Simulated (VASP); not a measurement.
# Hf7NO16 (a cell with a defect) in VASP: settings compared

Aim: see how the results for Hf7NO16 (a cell with a defect) move with the level of theory and the settings. Levels: PBE, LDA. Tasks: single point.

Everything below comes from runs of VASP 6.6.1. Logs are shortened: lines on timing, memory, paths and dates and some standing lists are left out, and cuts for length are marked.

## 1. The cell of the first run

The cell holds a defect, 24 atoms: a = 7.471 Å, b = 6.784 Å, c = 7.336 Å, α = 63.75°, β = 65.72°, γ = 61.72°.

## 2. Single point, PBE

INCAR

```
PREC = Accurate
ENCUT = 520
EDIFF = 1E-6
ISMEAR = -1
SIGMA = 0.01
LREAL = F
LASPH = T
NELM = 120
ALGO = Normal
ISIF = 2
LWAVE = F
LCHARG = F
GGA = PE
NBANDS = 104
NELECT = 172.0
GGA_COMPAT = F
```

KPOINTS

```
Automatic mesh
0
Gamma
  1 1 1
```

POSCAR

```
Hf7NO16
1.0
   -0.8929106187      5.2124939765      5.2775973300
    4.2687115496      0.0000000000      5.2725637241
    5.1616221682      5.2124939765     -0.0050336059
Hf N O
7 1 16
Direct
    0.4364560510      0.2662154147      0.0280089825
    0.9320482885      0.7893518205      0.5174845005
    0.0054745283      0.7807137708      0.9516921605
    0.5009837647      0.2903472599      0.4279069072
    0.0721496599      0.2064555695      0.4941061787
    0.5429955396      0.7508616295      0.9716720823
    0.9785079489      0.2336509791      0.0532246458
    0.5807835795      0.5836987794      0.5670631230
    0.1072528820      0.8519790284      0.6213053697
    0.6486712203      0.3169205698      0.1061175795
    0.0889923281      0.4229724785      0.1356711181
    0.6149307010      0.9526261697      0.6382538712
    0.3479741380      0.6424515204      0.9338871105
    0.8757501437      0.1643567209      0.3828885518
    0.3815099073      0.1173171324      0.3477115968
    0.8788975108      0.5854915618      0.8581948230
    0.3015143859      0.0621473658      0.0109528568
    0.7755899548      0.5351640073      0.5357146553
    0.0286856429      0.1293610189      0.8053829846
    0.5409556399      0.6099295739      0.2784402658
    0.1796929280      0.4622125474      0.4916986500
    0.6924876663      0.9696952541      0.9719950802
    0.5389062494      0.3832172197      0.6664886886
    0.9649694664      0.8735843301      0.2034254573
```

Potentials or basis: VASP PAW PBE potentials, release 64 (Hf_pv, N, O).

Launch:

```bash
> cat potpaw_PBE.64/Hf_pv/POTCAR potpaw_PBE.64/N/POTCAR potpaw_PBE.64/O/POTCAR > POTCAR
> mpirun -np 1 vasp_gam > vasp.out
```

OUTCAR:

```text
PREC = Accurate
   ENCUT = 520
   EDIFF = 1E-6
   ISMEAR = -1
   LREAL = F
   LASPH = T
   NELM = 120
   ISIF = 2
   GGA = PE
   NELECT = 172.0

 ion  position               nearest neighbor table
   1  0.436  0.266  0.028-  15 2.05  22 2.08  10 2.10  17 2.13  13 2.16  11 2.22  23 2.30   4 3.24
                             6 3.38   5 3.38   7 3.46   3 3.46   6 3.55
   2  0.932  0.789  0.517-   9 2.03  24 2.05  12 2.07  21 2.14  14 2.17  16 2.23  18 2.44   5 3.37
                             6 3.41   3 3.42   7 3.43   4 3.43   5 3.65
   3  0.005  0.781  0.952-  22 2.04  24 2.07  11 2.11   9 2.12  19 2.18  13 2.24  16 2.38   5 3.36
                             7 3.37   2 3.42   1 3.46   6 3.50   7 3.54
   4  0.501  0.290  0.428-  20 2.06  21 2.06  12 2.11  10 2.12  15 2.13  23 2.26  14 2.43   1 3.24
                             5 3.32   2 3.43   6 3.45   7 3.46
   5  0.072  0.206  0.494-  15 2.02  19 2.02   9 2.08  14 2.12  21 2.22  18 2.31  11 2.36   4 3.32
                             3 3.36   2 3.37   1 3.38   7 3.49   2 3.65
   6  0.543  0.751  0.972-  20 2.02  13 2.07  17 2.07  16 2.17  12 2.19  22 2.24  10 2.48   1 3.38
                             2 3.41   4 3.45   7 3.49   3 3.50   1 3.55
   7  0.979  0.234  0.053-  19 2.07  17 2.08  14 2.11  16 2.11  10 2.15  11 2.19  24 2.23   3 3.37
                             2 3.43   1 3.46   4 3.46   6 3.49   5 3.49   3 3.54
   8  0.581  0.584  0.567-  18 1.27  23 1.35
   9  0.107  0.852  0.621-   2 2.03   5 2.08   3 2.12
  10  0.649  0.317  0.106-   1 2.10   4 2.12   7 2.15   6 2.48
  11  0.089  0.423  0.136-   3 2.11   7 2.19   1 2.22   5 2.36
  12  0.615  0.953  0.638-   2 2.07   4 2.11   6 2.19
  13  0.348  0.642  0.934-   6 2.07   1 2.16   3 2.24
  14  0.876  0.164  0.383-   7 2.11   5 2.12   2 2.17   4 2.43
  15  0.382  0.117  0.348-   5 2.02   1 2.05   4 2.13
  16  0.879  0.585  0.858-   7 2.11   6 2.17   2 2.23   3 2.38
  17  0.302  0.062  0.011-   6 2.07   7 2.08   1 2.13
  18  0.776  0.535  0.536-   8 1.27   5 2.31   2 2.44
  19  0.029  0.129  0.805-   5 2.02   7 2.07   3 2.18
  20  0.541  0.610  0.278-   6 2.02   4 2.06
  21  0.180  0.462  0.492-   4 2.06   2 2.14   5 2.22
  22  0.692  0.970  0.972-   3 2.04   1 2.08   6 2.24
  23  0.539  0.383  0.666-   8 1.35   4 2.26   1 2.30
  24  0.965  0.874  0.203-   2 2.05   3 2.07   7 2.23

  LATTYP: Found a base centered monoclinic cell.
 ALAT       =    10.3232492453
 B/A-ratio  =     1.0098552990
 C/A-ratio  =     0.6571515134
 COS(beta)  =    -0.6284796799

  Lattice vectors:

 A1 = (  -5.1616221683,   5.2124939765,   0.0050336059)
 A2 = (  -5.1616221682,  -5.2124939765,   0.0050336059)
 A3 = (   4.2687115496,   0.0000000000,   5.2725637241)

Analysis of symmetry for initial positions (statically):
=====================================================================
 Subroutine PRICEL returns:
 Original cell was already a primitive cell.
[... 152 lines left out ...]
   PSTRESS=    0.0 pullay stress
   NELECT =     172.0000    total number of electrons
   NUPDOWN=      -1.0000    fix difference up-down
   EMIN   =  10.00;   EMAX   =-10.00  energy-range for DOS
   EFERMI =   0.00;   METHOD = LEGACY
   ISMEAR =    -1;   SIGMA  =   0.01  broadening in eV -4-tet -1-fermi 0-gaus
   EFERMI_NEDOS =   21; number of points for ismear=-14 and -15
   IALGO  =     38    algorithm
   IMIX   =      4    mixing-type and parameters
     AMIX     =   0.40;   BMIX     =  1.00
     AMIX_MAG =   1.60;   BMIX_MAG =  1.00
  volume/ion in A,a.u.               =      11.83        79.84
  Fermi-wavevector in a.u.,A,eV,Ry     =   1.385188  2.617627 26.106138  1.918747
  Thomas-Fermi vector in A             =   2.509622
   LORBIT       =      0    0 simple, 1 ext, 2 COOP (PROOUT), +10 PAW based schemes
   GGA     = PE    functional components
   LHFCALC =     F    Hartree Fock is set to
   AEXX    =    0.0000 exact exchange contribution
   IVDW    =     0    specifies the selected vdW correction
   LEPSILON=     F    determine dielectric tensor
   LRPA    =     F    only Hartree local field effects (RPA)
 non-spin polarized calculation
  energy-cutoff  :      520.00
  volume of cell :      283.94
 maximum number of plane-waves:      3825
 NGX is ok and might be reduce to    54
   NGX = 27   NGY = 25   NGZ = 27

 number of electron     171.9999996 magnetization

 Free energy of the ion-electron system (eV)
  ---------------------------------------------------
  ext. energy  EPLUGINS =         0.00000000
  ---------------------------------------------------
  free energy    TOTEN  =      -225.21988372 eV

  energy without entropy =     -225.21988372  energy(sigma->0) =     -225.21988372

 E-fermi :   3.1065     XC(G=0): -11.0412

 val. band max:        2.7739812541   @ k =   0.0000   0.0000   0.0000
 cond. band min:       4.5621770244   @ k =   0.0000   0.0000   0.0000
 fundamental gap:      1.7881957704
 Fermi energy:         3.1065291914

 k-point     1 :       0.0000    0.0000    0.0000
  band No.  band energies     occupation
      1     -27.3162      2.00000
      2     -27.2363      2.00000
      3     -27.1941      2.00000
      4     -27.1802      2.00000
      5     -27.0641      2.00000
      6     -26.9973      2.00000
[... 90 lines left out ...]
     97       8.2579      0.00000
     98       8.3916      0.00000
 [bands above 98 left out]

------------------------ aborting loop because EDIFF is reached ----------------------------------------

  FORCE on cell =-STRESS in cart. coord.  units (eV):
  Direction    XX          YY          ZZ          XY          YZ          ZX
  --------------------------------------------------------------------------------------
  -------------------------------------------------------------------------------------
  Total       11.6374315      5.3891710      9.1426832      2.6019649      1.2471664      1.4948618
  in kB       65.6661203     30.4092835     51.5890930     14.6820148      7.0373415      8.4350033
  external PRESSURE =      49.2214989 kB  Pullay stress =       0.0000000 kB

 VOLUME and BASIS-vectors are now :
 -----------------------------------------------------------------------------
  energy-cutoff  :      520.00
  volume of cell :      283.94
      direct lattice vectors                 reciprocal lattice vectors
    -0.892910619  5.212493977  5.277597330    -0.096792351  0.095923372  0.078363895
     4.268711550  0.000000000  5.272563724     0.096977163 -0.095923372  0.111147536
     5.161622168  5.212493977 -0.005033606     0.096792351  0.095923372 -0.078363895

 POSITION                                       TOTAL-FORCE (eV/Angst)
 -----------------------------------------------------------------------------------
      0.89125      2.42102      3.70694         0.262329      0.212253     -0.118118
      5.20834      7.55568      9.07828         0.000062     -0.002968      0.218298
      8.24003      4.98923      4.14047        -0.050050     -0.112500      0.081102
      3.00077      4.84184      4.17271        -0.126097     -0.037248     -0.187012
      3.36727      2.95161      1.46684        -0.243491      0.134829     -0.246105
      7.73577      7.89520      6.81979        -0.036081      0.182761      0.178816
[... 16 lines left out ...]
      4.59481      6.28311      4.86131        -0.215482     -0.148055     -0.439824
      3.91745      6.09025      9.69773         0.099893      0.052856     -0.325862
 -----------------------------------------------------------------------------------
    total drift:                                0.001428     -0.000497      0.000438

  FREE ENERGIE OF THE ION-ELECTRON SYSTEM (eV)
  ---------------------------------------------------
  free  energy   TOTEN  =      -225.2198837236 eV

  energy  without entropy=     -225.2198837236  energy(sigma->0) =     -225.21988372
```

stdout:

```text
POSCAR found type information on POSCAR HfN O
 POSCAR found :  3 types and      24 ions
 scaLAPACK will be used
 -----------------------------------------------------------------------------
|                                                                             |
|                                                                             |
|     You have a (more or less) 'large supercell' and for larger cells it     |
|     might be more efficient to use real-space projection operators.         |
|     Therefore, try LREAL= Auto in the INCAR file.                           |
|     Mind: For very accurate calculation, you might also keep the            |
|     reciprocal projection scheme (i.e. LREAL=.FALSE.).                      |
|                                                                             |
 -----------------------------------------------------------------------------

 LDA part: xc-table for (Slater+PW92), standard interpolation
 POSCAR, INCAR and KPOINTS ok, starting setup
 FFT: planning ... GRIDC
 FFT: planning ... GRID_SOFT
 FFT: planning ... GRID
 WAVECAR not read
 entering main loop
 the old and the new charge density differ
 old charge density:   171.00000 new  172.00000
    0.143E+02
```

Run time: 33 s. Hardware: 1 thread of Intel Xeon 6975P-C (Granite Rapids), shared host; peak memory 0.38 GiB.

What came out:

```yaml
Free_energy: -225.2199 eV
Largest_force: 0.552 eV/Å
```

Forces in eV/Å, atoms in the order of the input:
```
Hf   0.262  0.212 -0.118
Hf   0.000 -0.003  0.218
Hf  -0.050 -0.113  0.081
Hf  -0.126 -0.037 -0.187
Hf  -0.243  0.135 -0.246
Hf  -0.036  0.183  0.179
Hf   0.313 -0.102 -0.057
N    0.316 -0.181  0.097
O    0.484 -0.021 -0.264
O   -0.157  0.228 -0.092
O   -0.216  0.050  0.131
O    0.032  0.047  0.150
O    0.050  0.012 -0.083
O   -0.178 -0.019  0.133
O    0.145 -0.246  0.129
O    0.051 -0.102 -0.009
O    0.027  0.018 -0.110
O   -0.194  0.294  0.243
O   -0.107 -0.036  0.222
O   -0.101 -0.211 -0.066
O   -0.129  0.019  0.135
O   -0.026 -0.033  0.278
O   -0.215 -0.148 -0.440
O    0.100  0.053 -0.326
```

Caveat: the k points lie up to 1.11 Å⁻¹ apart; the cell carries a net charge on a neutralising background, which shifts energy and pressure; the cell is charged against a uniform background, so pressure and absolute levels hang on convention; spin-orbit coupling is left out, which moves the levels of the heavy elements.

(Part 1 of 2 ends here.)
